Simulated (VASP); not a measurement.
# AlIr (Pm-3m) in VASP: settings compared

The runs below take AlIr through single point, with LDA, PBEsol, PBEsol+D3(BJ).

Everything below comes from runs of VASP 6.6.1. Logs are shortened: lines on timing, memory, paths and dates and some standing lists are left out, and cuts for length are marked.

## Step 1: Starting point

It takes space group Pm-3m (No. 221, cubic). Conventional cell: a = 2.969 Å, b = 2.969 Å, c = 2.969 Å, α = 90.00°, β = 90.00°, γ = 90.00°. Al (site symmetry m-3m) is surrounded by 8 Ir at 2.57 Å. Ir (site symmetry m-3m) is surrounded by 8 Al at 2.57 Å.

The cell comes from a database or a generator and needn't be the stable form of this composition.

## Step 2: Single point, LDA

Input file INCAR:

```
SYSTEM = AlIr
PREC = Accurate
ENCUT = 520
EDIFF = 1E-7
ISMEAR = 1
SIGMA = 0.1
LREAL = .FALSE.
LASPH = .TRUE.
NELM = 60
ALGO = Normal
ISIF = 2
LWAVE = .FALSE.
LCHARG = .TRUE.
GGA = CA
LELF = .TRUE.
LVHAR = .TRUE.
NBANDS = 13
```

Input file KPOINTS:

```
regular mesh
0
G
  11 11 11
  0 0 0
```

Input file POSCAR:

```
AlIr
1.0
    2.9690189403      0.0000000000      0.0000000000
    0.0000000000      2.9690189403      0.0000000000
    0.0000000000      0.0000000000      2.9690189403
Al Ir
1 1
Direct
    0.0000000000      0.0000000000      0.0000000000
    0.5000000000      0.5000000000      0.5000000000
```

Potentials or basis: VASP PAW LDA potentials, release 64 (Al, Ir).

Run with:

```
> cat potpaw_LDA.64/Al/POTCAR potpaw_LDA.64/Ir/POTCAR > POTCAR
> mpirun -np 1 vasp_std > vasp.out
```

OUTCAR:

```text
SYSTEM = AlIr
   PREC = Accurate
   ENCUT = 520
   EDIFF = 1E-7
   ISMEAR = 1
   LREAL = .FALSE.
   LASPH = .TRUE.
   NELM = 60
   ISIF = 2
   GGA = CA

 ion  position               nearest neighbor table
   1  0.000  0.000  0.000-   2 2.57   2 2.57   2 2.57   2 2.57   2 2.57   2 2.57   2 2.57   2 2.57

   2  0.500  0.500  0.500-   1 2.57   1 2.57   1 2.57   1 2.57   1 2.57   1 2.57   1 2.57   1 2.57

  LATTYP: Found a simple cubic cell.
 ALAT       =     2.9690189403

  Lattice vectors:

 A1 = (   2.9690189403,   0.0000000000,   0.0000000000)
 A2 = (   0.0000000000,   2.9690189403,   0.0000000000)
 A3 = (   0.0000000000,   0.0000000000,   2.9690189403)

Analysis of symmetry for initial positions (statically):
=====================================================================
 Subroutine PRICEL returns:
 Original cell was already a primitive cell.

 Routine SETGRP: Setting up the symmetry group for a
 simple cubic supercell.

 Subroutine GETGRP returns: Found 48 space group operations
 (whereof 48 operations were pure point group operations)
 out of a pool of 48 trial point group operations.

The static configuration has the point symmetry O_h .

Analysis of symmetry for dynamics (positions and initial velocities):
=====================================================================
 Subroutine PRICEL returns:
 Original cell was already a primitive cell.

 Routine SETGRP: Setting up the symmetry group for a
 simple cubic supercell.

 Subroutine GETGRP returns: Found 48 space group operations
 (whereof 48 operations were pure point group operations)
 out of a pool of 48 trial point group operations.

The dynamic configuration has the point symmetry O_h .

 Subroutine INISYM returns: Found 48 space group operations
 (whereof 48 operations are pure point group operations),
 and found     1 'primitive' translations

----------------------------------------------------------------------------------------

                                     Primitive cell

  volume of cell :      26.1721

  direct lattice vectors                    reciprocal lattice vectors
     2.969018940  0.000000000  0.000000000     0.336811593  0.000000000  0.000000000
     0.000000000  2.969018940  0.000000000     0.000000000  0.336811593  0.000000000
     0.000000000  0.000000000  2.969018940     0.000000000  0.000000000  0.336811593

  length of vectors
     2.969018940  2.969018940  2.969018940     0.336811593  0.336811593  0.336811593

  position of ions in fractional coordinates (direct lattice)
     0.000000000  0.000000000  0.000000000
     0.500000000  0.500000000  0.500000000

  ion indices of the primitive-cell ions
   primitive index   ion index
                 1           1
                 2           2

----------------------------------------------------------------------------------------

 KPOINTS: regular mesh

Automatic generation of k-mesh.
 Grid dimensions read from file:
 generate k-points for:   11   11   11

 Generating k-lattice:

  Cartesian coordinates                     Fractional coordinates (reciprocal lattice)
     0.030619236  0.000000000  0.000000000     0.090909091  0.000000000  0.000000000
     0.000000000  0.030619236  0.000000000     0.000000000  0.090909091  0.000000000
     0.000000000  0.000000000  0.030619236     0.000000000  0.000000000  0.090909091

  Length of vectors
     0.030619236  0.030619236  0.030619236

  Shift w.r.t. Gamma in fractional coordinates (k-lattice)
     0.000000000  0.000000000  0.000000000

 Subroutine IBZKPT returns following result:
 ===========================================

 Found     56 irreducible k-points:

 Following reciprocal coordinates:
            Coordinates               Weight
  0.000000  0.000000  0.000000      1.000000
  0.090909  0.000000  0.000000      6.000000
  0.181818  0.000000  0.000000      6.000000
  0.272727  0.000000  0.000000      6.000000
  0.363636  0.000000  0.000000      6.000000
  0.454545  0.000000  0.000000      6.000000
[... 16 lines left out ...]
  0.181818  0.090909  0.090909     24.000000
  0.272727  0.090909  0.090909     24.000000
 [... further k-points ...]
   k-points           NKPTS =     56   k-points in BZ     NKDIM =     56   number of bands    NBANDS=     13
   number of dos      NEDOS =    301   number of ions     NIONS =      2
   total plane-waves  NPLWV =  13824
   dimension x,y,z NGX =    24 NGY =   24 NGZ =   24
   dimension x,y,z NGXF=    48 NGYF=   48 NGZF=   48
   ions per type =               1   1
   NGX,Y,Z   is equivalent  to a cutoff of  13.44, 13.44, 13.44 a.u.
   NGXF,Y,Z  is equivalent  to a cutoff of  26.88, 26.88, 26.88 a.u.
 SYSTEM =  AlIr
   PREC   = accura    normal or accurate (medium, high low for compatibility)
   ISTART =      0    job   : 0-new  1-cont  2-samecut
   ICHARG =      2    charge: 1-file 2-atom 10-const
   ISPIN  =      1    spin polarized calculation?
   LNONCOLLINEAR =      F non collinear calculations
   LSORBIT =      F    spin-orbit coupling
   LASPH  =      T    aspherical Exc in radial PAW
   ENCUT  =  520.0 eV  38.22 Ry    6.18 a.u.   5.52  5.52  5.52*2*pi/ulx,y,z
   NELM   =     60;   NELMIN=  2; NELMDL= -5     # of ELM steps
   EDIFF  = 0.1E-06   stopping-criterion for ELM
   LREAL  =      F    real-space projection
   EDIFFG = 0.1E-05   stopping-criterion for IOM
   NSW    =      0    number of steps for IOM
   IBRION =     -1    ionic relax: 0-MD 1-quasi-New 2-CG
   NFREE  =      0    steps in history (QN), initial steepest desc. (CG)
   ISIF   =      2    stress and relaxation
   ISYM   =      2    0-nonsym 1-usesym 2-fastsym
   POTIM  = 0.5000    time-step for ionic-motion
   TEBEG  =    0.0;   TEEND  =   0.0 temperature during run
   PSTRESS=    0.0 pullay stress
   NELECT =      12.0000    total number of electrons
   NUPDOWN=      -1.0000    fix difference up-down
   EMIN   =  10.00;   EMAX   =-10.00  energy-range for DOS
   EFERMI =   0.00;   METHOD = LEGACY
   ISMEAR =     1;   SIGMA  =   0.10  broadening in eV -4-tet -1-fermi 0-gaus
   EFERMI_NEDOS =   21; number of points for ismear=-14 and -15
   IALGO  =     38    algorithm
   IMIX   =      4    mixing-type and parameters
     AMIX     =   0.40;   BMIX     =  1.00
     AMIX_MAG =   1.60;   BMIX_MAG =  1.00
  volume/ion in A,a.u.               =      13.09        88.31
  Fermi-wavevector in a.u.,A,eV,Ry     =   1.262377  2.385546 21.682173  1.593595
  Thomas-Fermi vector in A             =   2.395788
   LORBIT       =      0    0 simple, 1 ext, 2 COOP (PROOUT), +10 PAW based schemes
   GGA     = CA    functional components
   LHFCALC =     F    Hartree Fock is set to
   AEXX    =    0.0000 exact exchange contribution
   IVDW    =     0    specifies the selected vdW correction
   LEPSILON=     F    determine dielectric tensor
   LRPA    =     F    only Hartree local field effects (RPA)
 non-spin polarized calculation
 Methfessel and Paxton  Order N= 1 SIGMA  =   0.10
  energy-cutoff  :      520.00
  volume of cell :       26.17
 maximum number of plane-waves:       739
 NGX is ok and might be reduce to    24
   NGX = 11   NGY = 11   NGZ = 11

 number of electron      12.0000000 magnetization

 Free energy of the ion-electron system (eV)
  ---------------------------------------------------
  ext. energy  EPLUGINS =         0.00000000
  ---------------------------------------------------
  free energy    TOTEN  =       -16.46048929 eV

  energy without entropy =      -16.46053494  energy(sigma->0) =      -16.46050451

 E-fermi :  11.0626     XC(G=0): -12.9319

 val. band max:       11.0178626845   @ k =   0.4545   0.4545   0.0909
 cond. band min:      11.2235192269   @ k =   0.4545   0.3636   0.0000
 fundamental gap:      0.2056565424
 Fermi energy:        11.0625735684

 k-point     1 :       0.0000    0.0000    0.0000
  band No.  band energies     occupation
      1      -1.3933      2.00000
      2       5.0262      2.00000
      3       5.0262      2.00000
      4       9.2537      2.00000
      5       9.2537      2.00000
      6       9.2537      2.00000
      7      15.3962      0.00000
      8      15.3962      0.00000
      9      15.3962      0.00000
     10      21.1236      0.00000
     11      21.1236      0.00000
     12      22.9202      0.00000
     13      29.6494      0.00000

 k-point     2 :       0.0909    0.0000    0.0000
  band No.  band energies     occupation
      1      -1.2230      2.00000
      2       5.0825      2.00000
      3       5.0980      2.00000
      4       9.0306      2.00000
      5       9.0306      2.00000
      6       9.2764      2.00000
      7      14.6101      0.00000
      8      15.7414      0.00000
      9      15.7414      0.00000
     10      20.6809      0.00000
     11      21.5633      0.00000
     12      23.6144      0.00000
     13      29.1269      0.00000

 k-point     3 :       0.1818    0.0000    0.0000
  band No.  band energies     occupation
      1      -0.7265      2.00000
      2       5.2387      2.00000
      3       5.2392      2.00000
      4       8.5141      2.00000
      5       8.5141      2.00000
      6       9.3381      2.00000
      7      13.1507      0.00000
      8      16.6225      0.00000
      9      16.6225      0.00000
     10      19.6555      0.00000
     11      21.9974      0.00000
     12      25.6906      0.00000
     13      27.7127      0.00000

 k-point     4 :       0.2727    0.0000    0.0000
  band No.  band energies     occupation
      1       0.0535      2.00000
      2       5.2104      2.00000
      3       5.4583      2.00000
      4       7.9549      2.00000
      5       7.9549      2.00000
      6       9.4206      2.00000
      7      11.9566     -0.00000
      8      17.7830      0.00000
      9      17.7830      0.00000
     10      18.5252      0.00000
     11      22.3006      0.00000
     12      26.0343      0.00000
     13      26.0343      0.00000

 k-point     5 :       0.3636    0.0000    0.0000
  band No.  band energies     occupation
      1       1.0401      2.00000
      2       4.7294      2.00000
      3       5.6761      2.00000
      4       7.5159      2.00000
      5       7.5159      2.00000
      6       9.4982      2.00000
      7      11.4149     -0.00001
      8      17.6081      0.00000
      9      19.0345      0.00000
     10      19.0345      0.00000
     11      22.5630      0.00000
     12      24.4241      0.00000
     13      24.4241      0.00000
[... 257 lines left out ...]
 k-point    22 :       0.0909    0.0909    0.0909
  band No.  band energies     occupation
      1      -0.8861      2.00000
      2       5.2250      2.00000
      3       5.2250      2.00000
      4       8.7006      2.00000
      5       8.8769      2.00000
      6       8.8769      2.00000
      7      15.2449      0.00000
      8      15.2449      0.00000
      9      15.2652      0.00000
     10      21.4353      0.00000
     11      21.4353      0.00000
     12      24.5716      0.00000
     13      28.4018      0.00000

 k-point    23 :       0.1818    0.0909    0.0909
  band No.  band energies     occupation
      1      -0.3977      2.00000
      2       5.3779      2.00000
      3       5.3882      2.00000
      4       8.2140      2.00000
      5       8.3249      2.00000
      6       8.9195      2.00000
      7      13.7470      0.00000
      8      15.9990      0.00000
      9      16.0699      0.00000
     10      20.5480      0.00000
     11      22.5604      0.00000
     12      25.9575      0.00000
     13      26.6131      0.00000

 k-point    24 :       0.2727    0.0909    0.0909
  band No.  band energies     occupation
      1       0.3678      2.00000
      2       5.3349      2.00000
      3       5.5979      2.00000
      4       7.7221      2.00000
      5       7.8010      2.00000
      6       9.0119      2.00000
      7      12.4356     -0.00000
      8      16.9447      0.00000
      9      17.0035      0.00000
     10      19.6906      0.00000
     11      23.3640      0.00000
     12      24.6479      0.00000
     13      26.1165      0.00000

 [... further k-points ...]
[... 5 lines left out ...]
  --------------------------------------------------------------------------------------
  -------------------------------------------------------------------------------------
  Total        0.2032023      0.2032023      0.2032023      0.0000000      0.0000000     -0.0000000
  in kB       12.4394223     12.4394223     12.4394223      0.0000000      0.0000000     -0.0000000
  external PRESSURE =      12.4394223 kB  Pullay stress =       0.0000000 kB

 VOLUME and BASIS-vectors are now :
 -----------------------------------------------------------------------------
  energy-cutoff  :      520.00
  volume of cell :       26.17
      direct lattice vectors                 reciprocal lattice vectors
     2.969018940  0.000000000  0.000000000     0.336811593  0.000000000  0.000000000
     0.000000000  2.969018940  0.000000000     0.000000000  0.336811593  0.000000000
     0.000000000  0.000000000  2.969018940     0.000000000  0.000000000  0.336811593

 POSITION                                       TOTAL-FORCE (eV/Angst)
 -----------------------------------------------------------------------------------
      0.00000      0.00000      0.00000         0.000000      0.000000      0.000000
      1.48451      1.48451      1.48451         0.000000      0.000000      0.000000
 -----------------------------------------------------------------------------------
    total drift:                                0.000000     -0.000000     -0.000000

  FREE ENERGIE OF THE ION-ELECTRON SYSTEM (eV)
  ---------------------------------------------------
  free  energy   TOTEN  =       -16.4604892939 eV

  energy  without entropy=      -16.4605349362  energy(sigma->0) =      -16.46050451
```

Run time: 21 s. Hardware: 1 thread of Intel Xeon 8259CL, shared host; peak memory 0.14 GiB.

What came out:

- Free energy: -16.4605 eV
- Pressure: 1.2 GPa
- Band gap on the k mesh: none (metal or under the smearing width)

## Step 3: Single point, PBEsol

This run uses another cell than the first one, of 13.35 Å³/atom, 1.020 times its volume.

Input file INCAR:

```
SYSTEM = AlIr
PREC = Accurate
ENCUT = 520
EDIFF = 1E-6
ISMEAR = 1
SIGMA = 0.1
LREAL = .False.
LASPH = .True.
NELM = 60
ALGO = Normal
ISIF = 2
LWAVE = .False.
LCHARG = .True.
GGA = PS
LELF = .True.
LVHAR = .True.
NBANDS = 13
```

Input file KPOINTS:

```
Automatic mesh
0
Gamma
  11 11 11
  0 0 0
```

Input file POSCAR:

```
AlIr
1.0
    2.9890472145      0.0000000000      0.0000000000
    0.0000000000      2.9890472145      0.0000000000
    0.0000000000      0.0000000000      2.9890472145
Al Ir
1 1
Direct
    0.0000000000      0.0000000000      0.0000000000
    0.5000000000      0.5000000000      0.5000000000
```

Potentials or basis: VASP PAW PBE potentials, release 64 (Al, Ir).

Run with:

```
> cat potpaw_PBE.64/Al/POTCAR potpaw_PBE.64/Ir/POTCAR > POTCAR
> mpirun -np 1 vasp_std > vasp.out
```

It took 20 s on 1 thread of Intel Xeon 8259CL, shared host; peak memory 0.15 GiB.

The run converged. Its results:

* Free energy: -15.8011 eV
* Pressure: 0.4 GPa
* Band gap on the k mesh: none (metal or under the smearing width)

Levels at points of the mesh, in eV from the Fermi level:
```tsv
k point	band 4	band 5	band 6	band 7	band 8	band 9
(0.00, 0.00, 0.00)	-1.77	-1.77	-1.77	4.31	4.31	4.31
```

Caveat: the PAW data sets were made with another functional, which shifts forces and pressure a little. The run has no spin-orbit coupling, so splittings on Ir are missing.

## Step 4: Single point, PBEsol+D3(BJ)

This run uses another cell than the first one, of 13.00 Å³/atom, 0.993 times its volume.

Input file INCAR:

```
SYSTEM = AlIr
  PREC = Accurate
  ENCUT = 520
  EDIFF = 1E-7
  ISMEAR = 1
  SIGMA = 0.1
  LREAL = .FALSE.
  LASPH = .TRUE.
  NELM = 100
  ALGO = Normal
  ISIF = 2
  LWAVE = .FALSE.
  LCHARG = .FALSE.
  GGA = PS
  IVDW = 12
  NBANDS = 13
```

Input file KPOINTS:

```
regular mesh
0
G
  11 11 11
  0 0 0
```

Input file POSCAR:

```
AlIr
1.0
    2.9622965690      0.0000000000      0.0000000000
    0.0000000000      2.9622965690      0.0000000000
    0.0000000000      0.0000000000      2.9622965690
Al Ir
1 1
Direct
    0.0000000000      0.0000000000      0.0000000000
    0.5000000000      0.5000000000      0.5000000000
```

Run with:

```
> cat potpaw_PBE.64/Al/POTCAR potpaw_PBE.64/Ir/POTCAR > POTCAR
> mpirun -np 1 vasp_std > vasp.out
```

Run time: 23 s. Hardware: 1 thread of Intel Xeon 8259CL, shared host; peak memory 0.17 GiB.

It converged, with:

| Property | Result |
| --- | --- |
| Free energy | -16.9270 eV |
| Pressure | 0.5 GPa |
| Band gap on the k mesh | none (metal or under the smearing width) |
| Dispersion energy per atom | -0.572 eV |

Levels at points of the mesh, in eV from the Fermi level:
| k point | band 3 | band 4 | band 5 | band 6 | band 7 | band 8 | band 9 | band 10 |
| --- | --- | --- | --- | --- | --- | --- | --- | --- |
| (0.00, 0.00, 0.00) | -6.12 | -1.84 | -1.84 | -1.84 | 4.35 | 4.35 | 4.35 | 10.02 |

Caveat: the PAW data sets were made with another functional, which shifts forces and pressure a little; pairwise dispersion overbinds metals, which lowers pressure and volume. The run has no spin-orbit coupling, so splittings on Ir are missing.

## Step 5: Overview

| level | potentials or basis | cell | gap on the mesh (eV) | pressure (GPa) |
| --- | --- | --- | --- | --- |
| LDA | VASP PAW LDA potentials, release 64 (Al, Ir) | Pm-3m, 13.09 Å³/atom | none | 1.2 |
| PBEsol | VASP PAW PBE potentials, release 64 (Al, Ir) | Pm-3m, 13.35 Å³/atom | none | 0.4 |
| PBEsol+D3(BJ) | VASP PAW PBE potentials, release 64 (Al, Ir) | Pm-3m, 13.0 Å³/atom | none | 0.5 |

Alike in all rows: task single point; no spin polarisation; k mesh 11 × 11 × 11; cutoff (eV) 520; smearing methfessel-paxton 0.1 eV.

Caveats: the PAW data sets were made with another functional, which shifts forces and pressure a little (some runs); pairwise dispersion overbinds metals, which lowers pressure and volume (some runs).

Absolute energies hang on the potentials; compare differences alone.
